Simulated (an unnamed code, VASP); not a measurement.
# CuF2 (CuF2 monolayer) in two plane-wave programs, part 3 of 3

Aim: how closely do two programs agree when they are given the same cell, functional and k mesh? The cell is taken from a series of runs on this material, whose earlier steps may have relaxed, scaled, displaced or heated it; both programs get it as it stands.

VASP 6.6.1 and the unnamed code.

So far: Starting point; the unnamed code: single point, LDA, DFT+U, pair 1; VASP: single point, LDA, DFT+U, pair 1; Side by side; What the set-up changes; the unnamed code: single point, LDA, DFT+U, pair 2.

**7. VASP: single point, LDA, DFT+U, pair 2**

Level of this step: LDA, DFT+U (Cu d 1.5 eV), spin-polarised from a ferrimagnetic start; plane waves and PAW (Cu, F) (VASP).

The same cell, functional (in two slightly different forms), mesh and smearing now go to VASP, with its own data sets.

Input file INCAR:

```
SYSTEM = CuF2
PREC = Accurate
ENCUT = 520
EDIFF = 1E-06
NELM = 200
ISMEAR = -1
SIGMA = 0.05
LREAL = .FALSE.
ALGO = Normal
GGA = PW92
NBANDS = 52
ISPIN = 2
MAGMOM = 0.33 0.33 -0.52 0.04 0.04 -0.07 0.03 -0.01 -0.01
LDAU = .TRUE.
LDAUTYPE = 2
LDAUL = 2 -1
LDAUU = 1.5 0
LDAUJ = 0 0
LDAUPRINT = 1
LASPH = .TRUE.
LMAXMIX = 4
LORBIT = 11
LWAVE = .FALSE.
LCHARG = .FALSE.
ISIF = 2
GGA_COMPAT = .FALSE.
KPAR = 2
```

Input file POSCAR:

```
CuF2
1.0
    3.7327980000      0.0000000000      0.0000000000
    0.0000000000     11.1983940000      0.0000000000
    0.0000000000      0.0000000000     15.0000000000
Cu F
3 6
Direct
    0.0000000000      0.0000000000      0.5000000000
    0.0000000000      0.3333333333      0.5000000000
    0.0000000000      0.6666666667      0.5000000000
    0.5000000000      0.0000000000      0.5000000000
    0.5000000000      0.3333333333      0.5000000000
    0.5000000000      0.6666666667      0.5000000000
    0.0000000000      0.1666666667      0.5000000000
    0.0000000000      0.5000000000      0.5000000000
    0.0000000000      0.8333333333      0.5000000000
```

Input file KPOINTS:

```
Automatic mesh
0
Gamma
9 3 1
0 0 0
```

Potentials, in the order of the species: Cu and F (LDA family, release 64).

Run with:

```bash
mpirun -np 2 vasp_std
```

Numbers of over 12 decimals in the logs are rounded to 6 here.

The program printed:

```text
[banner, memory and clock lines left out]
running    2 mpi-ranks, on    1 nodes
[...]
[... a notice as in an earlier step ...]

 LDA part: xc-table for (Slater(with rela. corr.)+PW92), standard interpolation
 POSCAR, INCAR and KPOINTS ok, starting setup
[...]
entering main loop
       N       E                     dE             d eps       ncg     rms          rms(c)
DAV:   1     0.846709383222E+03    0.84671E+03   -0.27560E+04  2080   0.117E+03
DAV:   2     0.143646697438E+03   -0.70306E+03   -0.61678E+03  2488   0.308E+02
DAV:   3    -0.364491432932E+02   -0.18010E+03   -0.17653E+03  3192   0.182E+02
DAV:   4    -0.469160457224E+02   -0.10467E+02   -0.10435E+02  2988   0.570E+01
[...]
DAV:  28    -0.380793919662E+02   -0.37167E-05   -0.16081E-07  1576   0.275E-03    0.262E-04
DAV:  29    -0.380793938603E+02   -0.18942E-05   -0.79049E-08  1560   0.225E-03    0.163E-04
DAV:  30    -0.380793944249E+02   -0.56460E-06   -0.36037E-08  1656   0.130E-03
   1 F= -.38079394E+02 E0= -.38073570E+02  d E =-.116486E-01  mag=     0.2028
```

Parts of OUTCAR (step 7):

```text
  Total       -7.3340898     -7.2465785     -0.2711379      0.0000000      0.0000000      0.0000000
  in kB      -18.7402471    -18.5166360     -0.6928183      0.0000000      0.0000000      0.0000000
  external PRESSURE =     -12.6499005 kB  Pullay stress =       0.0000000 kB

 POSITION                                       TOTAL-FORCE (eV/Angst)
 -----------------------------------------------------------------------------------
      0.00000      0.00000      7.50000         0.000000     -0.038499      0.000000
      0.00000      3.73280      7.50000         0.000000      0.038499      0.000000
      0.00000      7.46560      7.50000         0.000000      0.000000      0.000000
      1.86640      0.00000      7.50000         0.000000      0.013759      0.000000
      1.86640      3.73280      7.50000         0.000000     -0.013759      0.000000
      1.86640      7.46560      7.50000         0.000000      0.000000      0.000000
      0.00000      1.86640      7.50000         0.000000      0.000000      0.000000
      0.00000      5.59920      7.50000         0.000000     -0.133148      0.000000
      0.00000      9.33199      7.50000         0.000000      0.133148      0.000000
 -----------------------------------------------------------------------------------
    total drift:                                0.000000     -0.000002      0.000000

  FREE ENERGIE OF THE ION-ELECTRON SYSTEM (eV)
  ---------------------------------------------------
  free  energy   TOTEN  =       -38.0793944249 eV

  energy  without entropy=      -38.0677458563  energy(sigma->0) =      -38.07357014

 magnetization (x)
# of ion       s       p       d       tot
------------------------------------------
    1        0.004   0.003   0.359   0.365
    2        0.004   0.003   0.359   0.365
    3       -0.004  -0.002  -0.555  -0.560
    4        0.003   0.039   0.000   0.042
    5        0.003   0.039   0.000   0.042
    6       -0.005  -0.064   0.000  -0.069
    7        0.004   0.027   0.000   0.031
    8       -0.001  -0.006   0.000  -0.008
    9       -0.001  -0.006   0.000  -0.008
--------------------------------------------------
tot          0.007   0.031   0.162   0.200

[... 3 further parts left out ...]
[key lines of the parts left out:]
E-fermi :  -5.6109
```

**8. Side by side**

What differs besides the data sets and the points named for the pairs above, as far as they apply: the data sets hold 99 valence electrons in the unnamed code (on its default PAW (the set named soft_2) files) and 75 in VASP. Total energies have different zeros and are not compared.

Both answers:

```
          quantity  unnamed  VASP  difference
 total moment (μB)    0.18   0.20       -0.02
moment on Cu3 (μB)   -0.52  -0.56       +0.04
moment on Cu1 (μB)    0.33   0.36       -0.03
moment on Cu2 (μB)    0.33   0.36       -0.03
 moment on F6 (μB)   -0.07  -0.07        0.00
```

Where the cell holds vacuum, a pressure given here is an average over it and none of the material.

**9. The unnamed code: single point, LDA, DFT+U, pair 3**

A single point takes one fixed geometry, so differences don't come from the geometry; what else differs is listed under the comparison.

The cell is taken from a series of runs on this material, whose earlier steps may have relaxed, scaled, displaced or heated it; both programs get it as it stands.

Input file input.yaml:

```yaml
crystal:
  lattice:
    - [3.732798, 0.0, 0.0]
    - [0.0, 11.198394, 0.0]
    - [0.0, 0.0, 15.0]
  atoms:
    - { symbol: Cu, position: [0.0, 0.0, 0.5], spin: 1.0 }
    - { symbol: Cu, position: [0.0, 0.333333333, 0.5], spin: 1.0 }
    - { symbol: Cu, position: [0.0, 0.666666667, 0.5], spin: 1.0 }
    - { symbol: F, position: [0.5, 0.0, 0.5] }
    - { symbol: F, position: [0.5, 0.333333333, 0.5] }
    - { symbol: F, position: [0.5, 0.666666667, 0.5] }
    - { symbol: F, position: [0.0, 0.166666667, 0.5] }
    - { symbol: F, position: [0.0, 0.5, 0.5] }
    - { symbol: F, position: [0.0, 0.833333333, 0.5] }
magnetization:
  spin_polarized: true
kpoints:
  mp_grid: { grid: [9, 3, 1] }
hamiltonian:
  xc: lda
  hubbard:
    sites:
      - { species: Cu, l: d, u_eff: 3.0 }
      - { site: 0, l: d, u_eff: 3.0, starting_ns: [{ spin: up, occupation_matrix: cu1_major }, { spin: down, occupation_matrix: cu1_minor }] }
      - { site: 1, l: d, u_eff: 3.0, starting_ns: [{ spin: up, occupation_matrix: cu1_major }, { spin: down, occupation_matrix: cu1_minor }] }
      - { site: 2, l: d, u_eff: 3.0, starting_ns: [{ spin: up, occupation_matrix: cu1_major }, { spin: down, occupation_matrix: cu1_minor }] }
    projectors: ortho-atomic
    occupation_matrices:
      cu1_major:
        matrix:
          - [0.98, 0.0, 0.0, 0.0, 0.0]
          - [0.0, 0.996, 0.0, 0.0, 0.0]
          - [0.0, 0.0, 0.996, 0.0, 0.0]
          - [0.0, 0.0, 0.0, 0.923, 0.0]
          - [0.0, 0.0, 0.0, 0.0, 0.995]
      cu1_minor:
        matrix:
          - [0.977, 0.0, 0.0, 0.0, 0.0]
          - [0.0, 0.997, 0.0, 0.0, 0.0]
          - [0.0, 0.0, 0.997, 0.0, 0.0]
          - [0.0, 0.0, 0.0, 0.427, 0.0]
          - [0.0, 0.0, 0.0, 0.0, 0.995]
scf:
  occupations: { method: fermi_dirac, width: 0.05 }
output:
  eigenvalues: true
```

Run with:

```bash
dft run input.yaml --threads 4 --pin off --max-ram 8192MiB --backend cpu --events-out ev --progress --plain --runs-dir out
```

The program printed:

```text
[...]
Crystal: 9 atoms, lattice volume = 627.020 Å³
Basis set: ecut = 420 eV, 12235 PW (Γ)
Bands: 62, of which v1, the nominal top of the filled ones, is band 50 counted from 1 (49 counted from 0)
Symmetry: 24 space group operations
[...]
k-points: 10 of 27
[...]
Starting moments: Σ|m| = 3 μB on 3 of 9 sites
[...]
k-point 1 ↑: bands = [... 46 lower, -6.8000, -6.7139, -6.3282, -6.3258, -6.2627, -0.5512, 0.0593, 1.3638, ... 8 higher]
  k-point 2 ↑: bands = [... 46 lower, -6.5443, -6.4609, -6.4609, -6.1579, -6.1579, -0.5512, 1.0580, 1.0580, ... 8 higher]
  k-point 9 ↓: bands = [... 46 lower, -6.0072, -5.9980, -4.2196, -3.5822, -2.6215, 2.0218, 2.3872, 2.5463, ... 8 higher]
Occupation matrices written to <dir>
[key lines of the parts left out:]
SCF converged after 16 iterations
Magnetization: 2.0473 μB (50.5237 up, 48.4763 down)
Free energy (F): -24422.126513 eV
Fermi energy:    -4.873519 eV
```

Wall time 22 s (4 threads of Arm Neoverse V2, shared host); peak memory 1.5 GiB.

**10. VASP: single point, LDA, DFT+U, pair 3**

The same cell, functional (in two slightly different forms), mesh and smearing now go to VASP, with its own data sets.

Edit INCAR of step 7 so:

```diff
@@ -10,5 +10,5 @@
 GGA = PW92
-NBANDS = 52
+NBANDS = 53
 ISPIN = 2
-MAGMOM = 0.33 0.33 -0.52 0.04 0.04 -0.07 0.03 -0.01 -0.01
+MAGMOM = 0.53 0.53 0.53 0.06 0.06 0.06 0.06 0.06 0.06
 LDAU = .TRUE.
@@ -16,3 +16,3 @@
 LDAUL = 2 -1
-LDAUU = 1.5 0
+LDAUU = 3 0
 LDAUJ = 0 0
```

POSCAR is that of step 7.

KPOINTS is that of step 7.

Run with:

```bash
mpirun -np 2 vasp_std
```

The program printed:

```text
[... set-up lines as in an earlier step ...]
 entering main loop
       N       E                     dE             d eps       ncg     rms          rms(c)
DAV:   1     0.838073465891E+03    0.83807E+03   -0.27762E+04  2120   0.115E+03
DAV:   2     0.135403183085E+03   -0.70267E+03   -0.61851E+03  2576   0.304E+02
DAV:   3    -0.348658361843E+02   -0.17027E+03   -0.16725E+03  3008   0.177E+02
DAV:   4    -0.444444772475E+02   -0.95786E+01   -0.95594E+01  2977   0.570E+01
[...]
DAV:  26    -0.368123184908E+02   -0.32066E-05   -0.14667E-07  1532   0.646E-03    0.427E-04
DAV:  27    -0.368123203745E+02   -0.18837E-05   -0.13857E-07  1601   0.187E-03    0.206E-04
DAV:  28    -0.368123206514E+02   -0.27684E-06   -0.34210E-08  1771   0.217E-03
   1 F= -.36812321E+02 E0= -.36803878E+02  d E =-.168859E-01  mag=     2.3306
```

Parts of OUTCAR (step 10):

```text
  Total       -7.0170888     -7.0168972     -0.2666823      0.0000000      0.0000000      0.0000000
  in kB      -17.9302384    -17.9297488     -0.6814331      0.0000000      0.0000000      0.0000000
  external PRESSURE =     -12.1804734 kB  Pullay stress =       0.0000000 kB

 POSITION                                       TOTAL-FORCE (eV/Angst)
 -----------------------------------------------------------------------------------
      0.00000      0.00000      7.50000        -0.000000      0.000000      0.000000
      0.00000      3.73280      7.50000         0.000000      0.000000      0.000000
      0.00000      7.46560      7.50000         0.000000      0.000000     -0.000000
      1.86640      0.00000      7.50000         0.000000      0.000000      0.000000
      1.86640      3.73280      7.50000        -0.000000      0.000000      0.000000
      1.86640      7.46560      7.50000        -0.000000     -0.000000      0.000000
      0.00000      1.86640      7.50000        -0.000000     -0.000000     -0.000000
      0.00000      5.59920      7.50000        -0.000000      0.000000     -0.000000
      0.00000      9.33199      7.50000        -0.000000      0.000000     -0.000000
 -----------------------------------------------------------------------------------
    total drift:                                0.000000      0.000000      0.000000

  FREE ENERGIE OF THE ION-ELECTRON SYSTEM (eV)
  ---------------------------------------------------
  free  energy   TOTEN  =       -36.8123206514 eV

  energy  without entropy=      -36.7954347830  energy(sigma->0) =      -36.80387772

 magnetization (x)
# of ion       s       p       d       tot
------------------------------------------
    1        0.013   0.010   0.607   0.630
    2        0.013   0.010   0.607   0.630
    3        0.013   0.010   0.607   0.630
    4        0.006   0.064   0.000   0.070
    5        0.006   0.064   0.000   0.070
    6        0.006   0.064   0.000   0.070
    7        0.006   0.064   0.000   0.070
    8        0.006   0.064   0.000   0.070
    9        0.006   0.064   0.000   0.070
--------------------------------------------------
tot          0.074   0.414   1.821   2.309

[... 1 part as in an earlier step ...]

[... 2 further parts left out ...]
[key lines of the parts left out:]
E-fermi :  -5.5268
```

**11. Differences**

What differs besides the data sets and the points named for the pairs above, as far as they apply: the data sets hold 99 valence electrons in the unnamed code (on its default PAW (the set named soft_2) files) and 75 in VASP. Total energies have different zeros and are not compared.

The two programs side by side:

```
          quantity  unnamed  VASP  difference
 total moment (μB)    2.05  2.33       -0.28
moment on Cu1 (μB)    0.53  0.63       -0.10
moment on Cu2 (μB)    0.53  0.63       -0.10
moment on Cu3 (μB)    0.53  0.63       -0.10
 moment on F4 (μB)    0.06  0.07       -0.01
 moment on F5 (μB)    0.06  0.07       -0.01
 moment on F6 (μB)    0.06  0.07       -0.01
 moment on F7 (μB)    0.06  0.07       -0.01
 moment on F8 (μB)    0.06  0.07       -0.01
```

Where the cell holds vacuum, a pressure given here is an average over it and none of the material. The two runs ended with unlike total or site moments, perhaps in different magnetic states; the other differences may follow from that, so they don't measure the programs' precision.

**12. What came out**

```yaml
difference_in_gap_on_the_k_mesh_single_point_lda_dft_u_pair_1: -0.84 eV
difference_in_total_moment_single_point_lda_dft_u_pair_2: -0.022 μB
difference_in_total_moment_single_point_lda_dft_u_pair_3: -0.28 μB
```

**Reading.** The difference in gap on the k mesh is -0.84 eV (single point, LDA, DFT+U, pair 1). The data sets hold unlike numbers of valence electrons (66 in the unnamed code and 50 in VASP and 99 in the unnamed code and 75 in VASP), so part of the differences may come from the potentials. Single point, LDA, DFT+U, pair 1, VASP with the data sets Cu_sv_GW and F and a cutoff of 610 eV: the difference in gap on the k mesh goes from -0.84 to -1.6 eV. The runs of the single point, LDA, DFT+U, pair 3 pair ended with unlike moments, so it says little about numerical agreement. What causes the difference of the single point, LDA, DFT+U, pair 3 pair stays open here. Pairs 2 and 3 hold one cell, so they aren't independent. 1 further pair of this series is not shown here. How closely two codes agree says nothing of how well the functional describes the real material.

[Lines on the potential files, build, host, timing and source positions are cut from VASP's logs without a mark.]

[Logs are printed without paths, hosts, clocks, repeated set-up lines and the standing remarks that a program may print on its own settings, such as how far it seeks lower states.]

[Hosts, paths, dates, database ids (printed as entryN), source tags and the programs' standing remarks are cut or masked in the printed files.]

[VASP runs that did not converge can be left out without a line of their own.]
